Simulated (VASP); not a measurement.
# TlCl: band edges, masses and strain, part 3 of 8

Aim: the gap of TlCl, the masses at its band edges and their response to strain. The start is a computed cell from the Materials Project.

VASP 6.6.1, plane waves and PAW; the level of theory is named at each step.

Still holding for the runs below: LASPH is switched on together with spin-orbit coupling, so the change from the scalar run holds both.

So far, least gap on mesh and path (eV): step 3 (bands on a dense mesh, LDA) 2.14; step 5 (bands with spin-orbit coupling, LDA, spin-orbit coupling) 1.99.

**6. Effective masses with spin-orbit coupling**

Level of this step: LDA, spin-orbit coupling; plane waves and PAW (Tl_d, Cl) (VASP).

The masses are taken again with the coupling, at the edges of the step before.

Contents of INCAR:

```
SYSTEM = TlCl
PREC = Accurate
ENCUT = 400
EDIFF = 1E-08
NELM = 100
ISMEAR = 0
SIGMA = 0.02
LREAL = .FALSE.
ALGO = Normal
GGA = CA
LNONCOLLINEAR = .TRUE.
MAGMOM = 0 0 0 0 0 0
NBANDS = 32
GGA_COMPAT = .FALSE.
LASPH = .TRUE.
LSORBIT = .TRUE.
LORBIT = 11
LWAVE = .FALSE.
LCHARG = .FALSE.
KPAR = 4
```

Contents of POSCAR:

```
TlCl
1.0
    0.0000000000      3.2195510000      3.2195510000
    3.2195510000      0.0000000000      3.2195510000
    3.2195510000      3.2195510000      0.0000000000
Tl Cl
1 1
Direct
    0.0000000000      0.0000000000      0.0000000000
    0.5000000000      0.5000000000      0.5000000000
```

Contents of KPOINTS:

```
Automatic mesh
0
Gamma
8 8 8
0 0 0
```

Contents of KPOINTS_OPT:

```
points round the band edges
26
Reciprocal
  0.5000000000   0.0000000000   0.0000000000 1
  0.5000000000   0.0000000000   0.0000000000 1
  0.5000000000  -0.0040992596  -0.0040992596 1
  0.5000000000   0.0040992596   0.0040992596 1
  0.4959007404   0.0000000000  -0.0040992596 1
  0.5040992596   0.0000000000   0.0040992596 1
  0.4959007404  -0.0040992596   0.0000000000 1
  0.5040992596   0.0040992596   0.0000000000 1
  0.5000000000  -0.0153722237  -0.0153722237 1
  0.5000000000   0.0153722237   0.0153722237 1
  0.4846277763   0.0000000000  -0.0153722237 1
  0.5153722237   0.0000000000   0.0153722237 1
  0.4846277763  -0.0153722237   0.0000000000 1
  0.5153722237   0.0153722237   0.0000000000 1
  0.5000000000  -0.0040992596  -0.0040992596 1
  0.5000000000   0.0040992596   0.0040992596 1
  0.4959007404   0.0000000000  -0.0040992596 1
  0.5040992596   0.0000000000   0.0040992596 1
  0.4959007404  -0.0040992596   0.0000000000 1
  0.5040992596   0.0040992596   0.0000000000 1
  0.5000000000  -0.0153722237  -0.0153722237 1
  0.5000000000   0.0153722237   0.0153722237 1
  0.4846277763   0.0000000000  -0.0153722237 1
  0.5153722237   0.0000000000   0.0153722237 1
  0.4846277763  -0.0153722237   0.0000000000 1
  0.5153722237   0.0153722237   0.0000000000 1
```

PAW data sets: Tl_d and Cl (LDA family, release 64).

Command:

```
$ mpirun -np 4 vasp_ncl
```

The program printed:

```text
[... set-up lines as in an earlier step ...]
 entering main loop
       N       E                     dE             d eps       ncg     rms          rms(c)
[... 12 cycles as in an earlier step ...]
DAV:  13    -0.708130563937E+01   -0.22851E-08   -0.28280E-06  2216   0.963E-03    0.725E-03
DAV:  14    -0.708130563932E+01    0.45020E-10   -0.16349E-06  2224   0.801E-03    0.114E-03
DAV:  15    -0.708130559861E+01    0.40716E-07   -0.18749E-07  2168   0.246E-03    0.110E-03
DAV:  16    -0.708130558928E+01    0.93303E-08   -0.96582E-08  2152   0.180E-03
   1 F= -.70813056E+01 E0= -.70813056E+01  d E =-.438185E-16  mag=    -0.0000    -0.0000    -0.0000
 Start KPOINTS_OPT (optional k-point list driver)
k-point batch [1-26\26]
       N       E                     dE             ncg
DAV:   1    -0.363290979487E+03   -0.12061E+05     1768
DAV:   2    -0.282605427044E+04   -0.24628E+04     1944
DAV:   3    -0.296883254056E+04   -0.14278E+03     2008
DAV:   4    -0.297022030156E+04   -0.13878E+01     1992
DAV:   5    -0.297024359698E+04   -0.23295E-01     2000
DAV:   6    -0.297024418934E+04   -0.59236E-03     2024
DAV:   7    -0.297024420886E+04   -0.19518E-04     2024
DAV:   8    -0.297024420960E+04   -0.74074E-06     2024
DAV:   9    -0.297024420963E+04   -0.30780E-07     1896
DAV:  10    -0.297024420963E+04   -0.18345E-08     1416
```

Wall time 48 s (4 MPI ranks of Intel Xeon 6975P-C (Granite Rapids), shared host); peak memory 1.2 GiB; 3.1 min of CPU time.

Parts of OUTCAR (step 6):

```text
   NELECT =      20.0000    total number of electrons

 E-fermi :   1.4306

 k-point     1 :       0.0000    0.0000    0.0000
  band No.  band energies     occupation
    ...
     16      -0.6351      1.00000
     17      -0.4631      1.00000
     18      -0.4631      1.00000
     19      -0.4631      1.00000
     20      -0.4631      1.00000
     21       6.6944      0.00000
     22       6.6944      0.00000
     23       8.6744      0.00000
     24       8.6744      0.00000
     25       8.6744      0.00000
    ...

  Total       -1.1243875     -1.1243875     -1.1243875     -0.0000000     -0.0000000     -0.0000000
  in kB      -26.9904832    -26.9904832    -26.9904832     -0.0000000     -0.0000000     -0.0000000
  external PRESSURE =     -26.9904832 kB  Pullay stress =       0.0000000 kB

 POSITION                                       TOTAL-FORCE (eV/Angst)
 -----------------------------------------------------------------------------------
      0.00000      0.00000      0.00000         0.000000     -0.000000      0.000000
      3.21955      3.21955      3.21955         0.000000      0.000000     -0.000000
 -----------------------------------------------------------------------------------
    total drift:                                0.000000      0.000000      0.000000

  FREE ENERGIE OF THE ION-ELECTRON SYSTEM (eV)
  ---------------------------------------------------
  free  energy   TOTEN  =        -7.0813055893 eV

  energy  without entropy=       -7.0813055893  energy(sigma->0) =       -7.08130559

 Spin-Orbit-Coupling matrix elements
 Ion:    1  E_soc:     -0.3745415
 Ion:    2  E_soc:     -0.0048454

 magnetization (x)
# of ion       s       p       d       tot
------------------------------------------
    1       -0.000   0.000   0.000  -0.000
    2        0.000   0.000   0.000   0.000
--------------------------------------------------
tot         -0.000   0.000   0.000  -0.000

 magnetization (y)
# of ion       s       p       d       tot
------------------------------------------
    1        0.000   0.000   0.000   0.000
    2        0.000   0.000   0.000   0.000
--------------------------------------------------
tot          0.000   0.000   0.000   0.000

 magnetization (z)
# of ion       s       p       d       tot
------------------------------------------
    1        0.000   0.000   0.000   0.000
    2       -0.000   0.000   0.000   0.000
--------------------------------------------------
tot         -0.000   0.000   0.000   0.000

[... 8 parts as in an earlier step ...]

[... 9 further parts left out ...]
```

This step gave:

```
electronic steps : 16
Fermi energy     : 1.431 eV
pressure         : -2.699 GPa
```

The spin moment in the PAW sphere vanishes on all atoms.

On-site spin-orbit energy by atom:

| atom | on-site spin-orbit energy (eV) |
| --- | --- |
| Tl1 | -0.375 |
| Cl2 | -0.005 |

Central differences; holes have negative curvature. Effective masses along the Cartesian axes:

| edge | band from the gap | direction | step (Å⁻¹) | mass (electron masses) |
| --- | --- | --- | --- | --- |
| VBM | -1 | x | 0.008 | -0.4321 |
| VBM | -2 | x | 0.008 | -0.4321 |
| VBM | -1 | y | 0.008 | -0.4321 |
| VBM | -2 | y | 0.008 | -0.4321 |
| VBM | -1 | z | 0.008 | -0.4321 |
| VBM | -2 | z | 0.008 | -0.4321 |
| VBM | -1 | x | 0.03 | -0.4364 |
| VBM | -2 | x | 0.03 | -0.4364 |
| VBM | -1 | y | 0.03 | -0.4364 |
| VBM | -2 | y | 0.03 | -0.4364 |
| VBM | -1 | z | 0.03 | -0.4364 |
| VBM | -2 | z | 0.03 | -0.4364 |
| CBM | 1 | x | 0.008 | 0.3343 |
| CBM | 2 | x | 0.008 | 0.3343 |
| CBM | 1 | y | 0.008 | 0.3343 |
| CBM | 2 | y | 0.008 | 0.3343 |
| CBM | 1 | z | 0.008 | 0.3343 |
| CBM | 2 | z | 0.008 | 0.3343 |
| CBM | 1 | x | 0.03 | 0.337 |
| CBM | 2 | x | 0.03 | 0.337 |
| CBM | 1 | y | 0.03 | 0.337 |
| CBM | 2 | y | 0.03 | 0.337 |
| CBM | 1 | z | 0.03 | 0.337 |
| CBM | 2 | z | 0.03 | 0.337 |

[end of part 3 of 8]

[Lines on the potential files, build, host, timing and source positions are cut from VASP's logs without a mark.]

[Logs are printed without paths, hosts, clocks, repeated set-up lines and the standing remarks that a program may print on its own settings, such as how far it seeks lower states.]

[Hosts, paths, dates, database ids (printed as entryN), source tags and the programs' standing remarks are cut or masked in the printed files.]

[In band tables of VASP the shares of atoms and orbitals are scaled to a sum of 1 inside the atoms' spheres.]
